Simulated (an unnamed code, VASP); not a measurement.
# ClF3 (Pnma): VASP beside the unnamed code, part 2 of 2

One calculation is typed for both programs; each brings its own data sets. How far apart do they land? The cell is taken from a series of runs on this material, whose earlier steps may have relaxed, scaled, displaced or heated it; both programs get it as it stands.

VASP 6.6.1 and the unnamed code.

So far: Starting point; VASP: relaxation of cell and atoms, LDA.

### Step 3. The unnamed code: relaxation of cell and atoms, LDA

Level of this step: the unnamed code beside VASP: Kohn-Sham DFT, plane waves, LDA (unnamed code).

The unnamed code runs on its default PAW (the set named soft_2) files.

The same cell, functional (in two slightly different forms), mesh and smearing now go to the unnamed code.

File input.yaml:

```yaml
crystal:
  lattice:
    - [8.5734602, 0.0, 0.0]
    - [0.0, 6.0524263, 0.0]
    - [0.0, 0.0, 4.396762]
  atoms:
    - { symbol: Cl, position: [0.16026992, 0.75, 0.61470662] }
    - { symbol: Cl, position: [0.83973008, 0.25, 0.38529338] }
    - { symbol: Cl, position: [0.66026992, 0.75, 0.88529338] }
    - { symbol: Cl, position: [0.33973008, 0.25, 0.11470662] }
    - { symbol: F, position: [0.0440324, 0.75, 0.90331554] }
    - { symbol: F, position: [0.84700097, 0.96394691, 0.36855491] }
    - { symbol: F, position: [0.34700097, 0.96394691, 0.13144509] }
    - { symbol: F, position: [0.5440324, 0.75, 0.59668446] }
    - { symbol: F, position: [0.34700097, 0.53605309, 0.13144509] }
    - { symbol: F, position: [0.9559676, 0.25, 0.09668446] }
    - { symbol: F, position: [0.84700097, 0.53605309, 0.36855491] }
    - { symbol: F, position: [0.15299903, 0.46394691, 0.63144509] }
    - { symbol: F, position: [0.65299903, 0.46394691, 0.86855491] }
    - { symbol: F, position: [0.15299903, 0.03605309, 0.63144509] }
    - { symbol: F, position: [0.65299903, 0.03605309, 0.86855491] }
    - { symbol: F, position: [0.4559676, 0.25, 0.40331554] }
basis:
  ecutwfc: 420
  xc_grid: 2
hamiltonian:
  xc: lda
kpoints:
  mp_grid: { grid: [3, 5, 6] }
scf:
  occupations: { method: fermi_dirac, width: 0.01 }
  max_iter: 150
output:
  forces: true
  stress: true
relax:
  f_tol: 0.01
  max_steps: 60
  cell: {}
checkpoint:
  write: "../lda.run"
  compress: false
  write_wavefunctions: false
  write_every: 100000
```

On the command line:

```console
$ dft run input.yaml --threads 1 --pin off --max-ram 2355MiB --backend cpu --events-out ev --progress --plain --runs-dir out
```

Numbers of over 12 decimals in the logs are rounded to 6 here.

Output:

```text
Engine: dft, aarch64-unknown-linux-gnu
Pseudopotentials: kind: paw
Pseudopotential: Cl, paw, valence charge 7, recommended cutoff 420 eV (normal), Cl.paw
Pseudopotential: F, paw, valence charge 7, recommended cutoff 420 eV (normal), F.paw
Functional definition: SPW92
  exchange = slater_x
  correlation = pw_c
Crystal: 16 atoms, lattice volume = 228.149 Å³
Basis set: ecut = 420 eV, 4471 PW (Γ), exchange–correlation on 120×90×60 points (8 copies of the dense FFT grid, shifted against one another)
Bands: 72, of which v1, the nominal top of the filled ones, is band 56 counted from 1 (55 counted from 0)
Symmetry: 8 space group operations
Space group: Pnma (ITA 62), of the structure as read, at distance tolerance 6.1e-5 Å
k-points: 24 of 90
Non-local potential: Cl, projectors of the file, l = 0: 2, l = 1: 2, l = 2: 2
Non-local potential: F, projectors of the file, l = 0: 2, l = 1: 2, l = 2: 1
PAW form: soft (Blöchl's): semilocal exchange-correlation on the pseudo side does not see the compensation charge
PAW frozen core: Cl, regenerated for the run's functional, and the local potential with it (the file was generated under x = pbe(κ = 0.804, μ = 0.219515), c = pbe(β = 0.066725))
PAW frozen core: F, regenerated for the run's functional, and the local potential with it (the file was generated under x = pbe(κ = 0.804, μ = 0.219515), c = pbe(β = 0.066725))
PAW one-centre angular grid: Cl, 110 points (default); XC on 64 Gauss nodes
PAW one-centre angular grid: F, 110 points (default); XC on 64 Gauss nodes
Initial density: superposition of atomic densities (neutral atoms: chi_scale 0, normalization atom), corrected by the library's trained network
Initial wavefunctions: pseudopotential atomic-orbital guess
Functional: x = slater, c = lda
SCF iter   1: F=—  HF=-13678.011224 eV  |F-HF|=—  |Δ(HF+E_count)|=         —  Δρ=1.47e-2  dr2=3.25e-1  ethr=1.77e-3  ⟨swp⟩=7.0  Hψ=7357  notcnv=0  defer=49
preconditioner: auto → Resta (q_TF=auto, 2.423 Å⁻¹)  ε∞=3.7  [insulator: Δε(μ)=2.578 eV  Ē_g=15.860 eV  σ=0.010 eV  W_gap=1.00  n_scr=52 (ndim 8)  ℏωp=26.0 eV  f_vac=0.134  D(μ)=0.00/eV (n_scr^D=0)  ε∞_Penn≈3.7]
SCF iter   2: F=—  HF=-13677.927543 eV  |F-HF|=—  |Δ(HF+E_count)|=   8.37e-2  Δρ=4.77e-3  dr2=3.13e-2  ethr=2.91e-4  ⟨swp⟩=2.6  Hψ=3214  notcnv=0  defer=192
SCF iter   3: F=—  HF=-13677.920736 eV  |F-HF|=—  |Δ(HF+E_count)|=   6.81e-3  Δρ=2.07e-3  dr2=7.34e-3  ethr=2.80e-5  ⟨swp⟩=2.8  Hψ=2840  notcnv=0  defer=192
SCF iter   4: F=—  HF=-13677.919299 eV  |F-HF|=—  |Δ(HF+E_count)|=   1.44e-3  Δρ=9.86e-4  dr2=1.54e-3  ethr=6.56e-6  ⟨swp⟩=3.0  Hψ=2789  notcnv=0  defer=192
SCF iter   5: F=—  HF=-13677.918928 eV  |F-HF|=—  |Δ(HF+E_count)|=   3.71e-4  Δρ=2.08e-4  dr2=9.73e-5  ethr=1.37e-6  ⟨swp⟩=2.0  Hψ=2615  notcnv=0  defer=192
SCF iter   6: F=—  HF=-13677.918788 eV  |F-HF|=—  |Δ(HF+E_count)|=   1.40e-4  Δρ=4.81e-5  dr2=5.89e-6  ethr=8.69e-8  ⟨swp⟩=2.0  Hψ=2583  notcnv=0  defer=192
SCF iter   7: F=—  HF=-13677.918793 eV  |F-HF|=—  |Δ(HF+E_count)|=   4.80e-6  Δρ=9.17e-6  dr2=2.48e-7  ethr=5.25e-9  ⟨swp⟩=2.8  Hψ=2535  notcnv=0  defer=192
SCF iter   8: F=-13677.918793 eV  HF=-13677.918793 eV  |F-HF|=1.06e-8  |Δ(HF+E_count)|=   1.92e-7  Δρ=2.34e-6  dr2=1.42e-8  ethr=8.93e-11  ⟨swp⟩=4.0  Hψ=5224  notcnv=0
SCF 1 converged in 8 iterations: F = -13677.918793 eV  dr2 = 1.42e-8
  greatest PAW one-centre occupation: 0.935 electrons in one spin orbital (limit 2), on the F atom at site 15 (counted from 0), in its partial waves of l = 0
relax step   1: F+E_penalty+E_count = -13677.91879294 eV  Δ(F+E_penalty+E_count) = +0.000e0 eV  max|allowed force component| = 2.057e-1 eV/Å  Δτ_max = 0.0000 Å  P = -2.459 GPa  Ω = 228.149 Å³  (8 SCF iters, dr2 threshold 1.00e-7 eV, accepted)
[...]
relax step  10: F+E_penalty+E_count = -13678.06111701 eV  Δ(F+E_penalty+E_count) = +2.887e-2 eV  max|allowed force component| = 3.528e-3 eV/Å  Δτ_max = 0.0000 Å  P = -0.168 GPa  Ω = 206.528 Å³  stress off target by 2.06e-1 GPa  SCF on the basis re-selected at this cell (its energy is not comparable with the rows above)  (7 SCF iters)
[...]
relax step  11: F+E_penalty+E_count = -13678.07059443 eV  Δ(F+E_penalty+E_count) = -9.477e-3 eV  max|allowed force component| = 1.292e-3 eV/Å  Δτ_max = 0.0047 Å  P = -0.011 GPa  Ω = 205.178 Å³  energy of the carried Pulay correction = +8.695e-3 eV  (6 SCF iters, dr2 threshold 1.06e-7 eV, accepted)
[...]
relax step  12: F+E_penalty+E_count = -13678.06178349 eV  Δ(F+E_penalty+E_count) = +8.811e-3 eV  max|allowed force component| = 1.173e-3 eV/Å  Δτ_max = 0.0000 Å  P = -0.038 GPa  Ω = 205.178 Å³  stress off target by 4.71e-2 GPa  SCF on the basis re-selected at this cell (its energy is not comparable with the rows above)  (6 SCF iters)
basis re-selected at this cell: Δ(F+E_penalty+E_count) = +8.811e-3 eV, ΔP = -0.027 GPa vs the last step (what re-selecting the basis moved, of the pressure what is left beyond the Pulay correction that the steps carried, after the strain that the cell walked since its last selection, with what the two solves' SCF thresholds leave and, on support functions, any second-order correction that the steps lacked; it is no m [...]
SCF converged after 6 iterations
Free energy (F): -13678.061783 eV
Harris-Foulkes:  -13678.061783 eV  (|F-HF|=9.09e-12)
Internal energy: -13678.061783 eV  (E = F + TS)
E sigma→0 (E₀):  -13678.061783 eV
Fermi energy:    3.155796 eV
--- Per-component energies (eV) ---
  E_band       = -776.156688
  E_kinetic    = 3086.462024
  E_local      = -8378.458146  (includes V_loc(G=0)·N_el)
  E_nonlocal   = 1030.570756
  E_hartree    = 2975.707649
  E_xc         = -1347.280412
  E_vxc        = -1681.163037  (∫ρ·V_xc dr)
  E_paw        = -4739.702106  (= ΣΔE_a)
  E_vpaw       = -785.008004  (= ΣTr[D̂ρ^β])
  E_aug_tail   = 0.024416  (compensation charges beyond the density's cutoff)
  E_ewald      = -6307.506952
  E_core_change = 2.120988  (= ΣΔE_core)
  E_smearing   = -0.000000  (= −TS)
  E_closure    = -0.000000  (closes the sum)
  Σ components = -13678.061783   (vs F -13678.061783, Δ=0.00e0)
--- Forces (eV/Å), atoms counted from 1 ---
  atom   1  Cl     0.00010559    -0.00000000    -0.00117313
  atom   2  Cl    -0.00010559     0.00000000     0.00117313
  atom   3  Cl     0.00010559     0.00000000     0.00117313
  atom   4  Cl    -0.00010559     0.00000000    -0.00117313
  atom   5  F      0.00028860     0.00000000    -0.00009238
  atom   6  F      0.00065498     0.00024224    -0.00108878
  atom   7  F      0.00065498     0.00024224     0.00108878
  atom   8  F      0.00028860     0.00000000     0.00009238
  atom   9  F      0.00065498    -0.00024224     0.00108878
  atom  10  F     -0.00028860     0.00000000     0.00009238
  atom  11  F      0.00065498    -0.00024224    -0.00108878
  atom  12  F     -0.00065498     0.00024224     0.00108878
  atom  13  F     -0.00065498     0.00024224    -0.00108878
  atom  14  F     -0.00065498    -0.00024224     0.00108878
  atom  15  F     -0.00065498    -0.00024224    -0.00108878
  atom  16  F     -0.00028860    -0.00000000    -0.00009238
  max |Σ_I F_I| component: 3.25e-19 eV/Å
--- Stress (GPa, compression-positive) ---
       -0.040980       0.000000      -0.000000
        0.000000      -0.025326       0.000000
       -0.000000       0.000000      -0.047134
  P = ⅓ Tr σ = -0.0378 GPa (-0.378 kbar)
--- Relaxed structure (9 steps of the walk, 9 accepted, 3 SCFs on fresh bases) ---
  F+E_penalty+E_count = -13678.06178349 eV   max|allowed force component| = 1.173e-3 eV/Å   (the final SCF, on the basis selected at the relaxed cell)
  cell:  # Å, volume = 205.1775 Å³
    - [8.285279, 0, 0]
    - [0, 5.894315, 0]
    - [0, 0, 4.201354]
  atoms:
    - { symbol: Cl, position: [0.161834, 0.75, 0.607048] }
    - { symbol: Cl, position: [0.838166, 0.25, 0.392952] }
    - { symbol: Cl, position: [0.661834, 0.75, 0.892952] }
    - { symbol: Cl, position: [0.338166, 0.25, 0.107048] }
    - { symbol: F, position: [0.042155, 0.75, 0.908921] }
    - { symbol: F, position: [0.846289, 0.958104, 0.375250] }
    - { symbol: F, position: [0.346289, 0.958104, 0.124750] }
    - { symbol: F, position: [0.542155, 0.75, 0.591079] }
    - { symbol: F, position: [0.346289, 0.541896, 0.124750] }
    - { symbol: F, position: [0.957845, 0.25, 0.091079] }
    - { symbol: F, position: [0.846289, 0.541896, 0.375250] }
    - { symbol: F, position: [0.153711, 0.458104, 0.624750] }
    - { symbol: F, position: [0.653711, 0.458104, 0.875250] }
    - { symbol: F, position: [0.153711, 0.041896, 0.624750] }
    - { symbol: F, position: [0.653711, 0.041896, 0.875250] }
    - { symbol: F, position: [0.457845, 0.25, 0.408921] }
```

It took 6.7 min on 1 thread of Arm Neoverse N1, shared host; peak memory 0.57 GiB.

The column dr2 measures how far the density is from self-consistency, as an energy; F and HF (Harris–Foulkes) agree once it is small.

### Step 4. Differences

Known differences besides the potentials themselves: VASP's second relaxation, with the basis of the relaxed cell, did not converge, so the first is compared; the cutoff is 420 eV in the unnamed code and 600 eV in VASP; VASP's log shows a relativistic correction to its local exchange, the unnamed code's none; the unnamed code adds a Pulay correction to the stress that steers its cell, VASP none. Total energies have different zeros and are not compared.

The two programs side by side:

| quantity | unnamed code | VASP | difference |
| --- | --- | --- | --- |
| volume (Å³) | 205.18 | 198.82 | +3.20 % |
| edge a after relaxation, in the typed setting (Å) | 8.285 | 8.163 | +1.49 % |
| edge b after relaxation, in the typed setting (Å) | 5.894 | 5.874 | +0.35 % |
| edge c after relaxation, in the typed setting (Å) | 4.201 | 4.146 | +1.33 % |

### Step 5. Results

```
difference in volume (relaxation of cell and atoms, LDA) : 3.2 %
```

In words: The difference in volume is 3.2 % (relaxation of cell and atoms, LDA), beyond the 1.2 % picked in this series as the mark of a large difference, as far as the stopping tolerances let one tell. What causes the difference of the relaxation of cell and atoms, LDA pair stays open here. VASP runs on this material, other cells and data sets included, that failed, so that no pair exists: relaxation of cell and atoms, LDA (timeout). How closely two codes agree says nothing of how well the functional describes the real material.

[Lines on the potential files, build, host, timing and source positions are cut from VASP's logs without a mark.]

[Logs are printed without paths, hosts, clocks, repeated set-up lines and the standing remarks that a program may print on its own settings, such as how far it seeks lower states.]

[Hosts, paths, dates, database ids (printed as entryN), source tags and the programs' standing remarks are cut or masked in the printed files.]

[VASP runs that did not converge can be left out without a line of their own.]
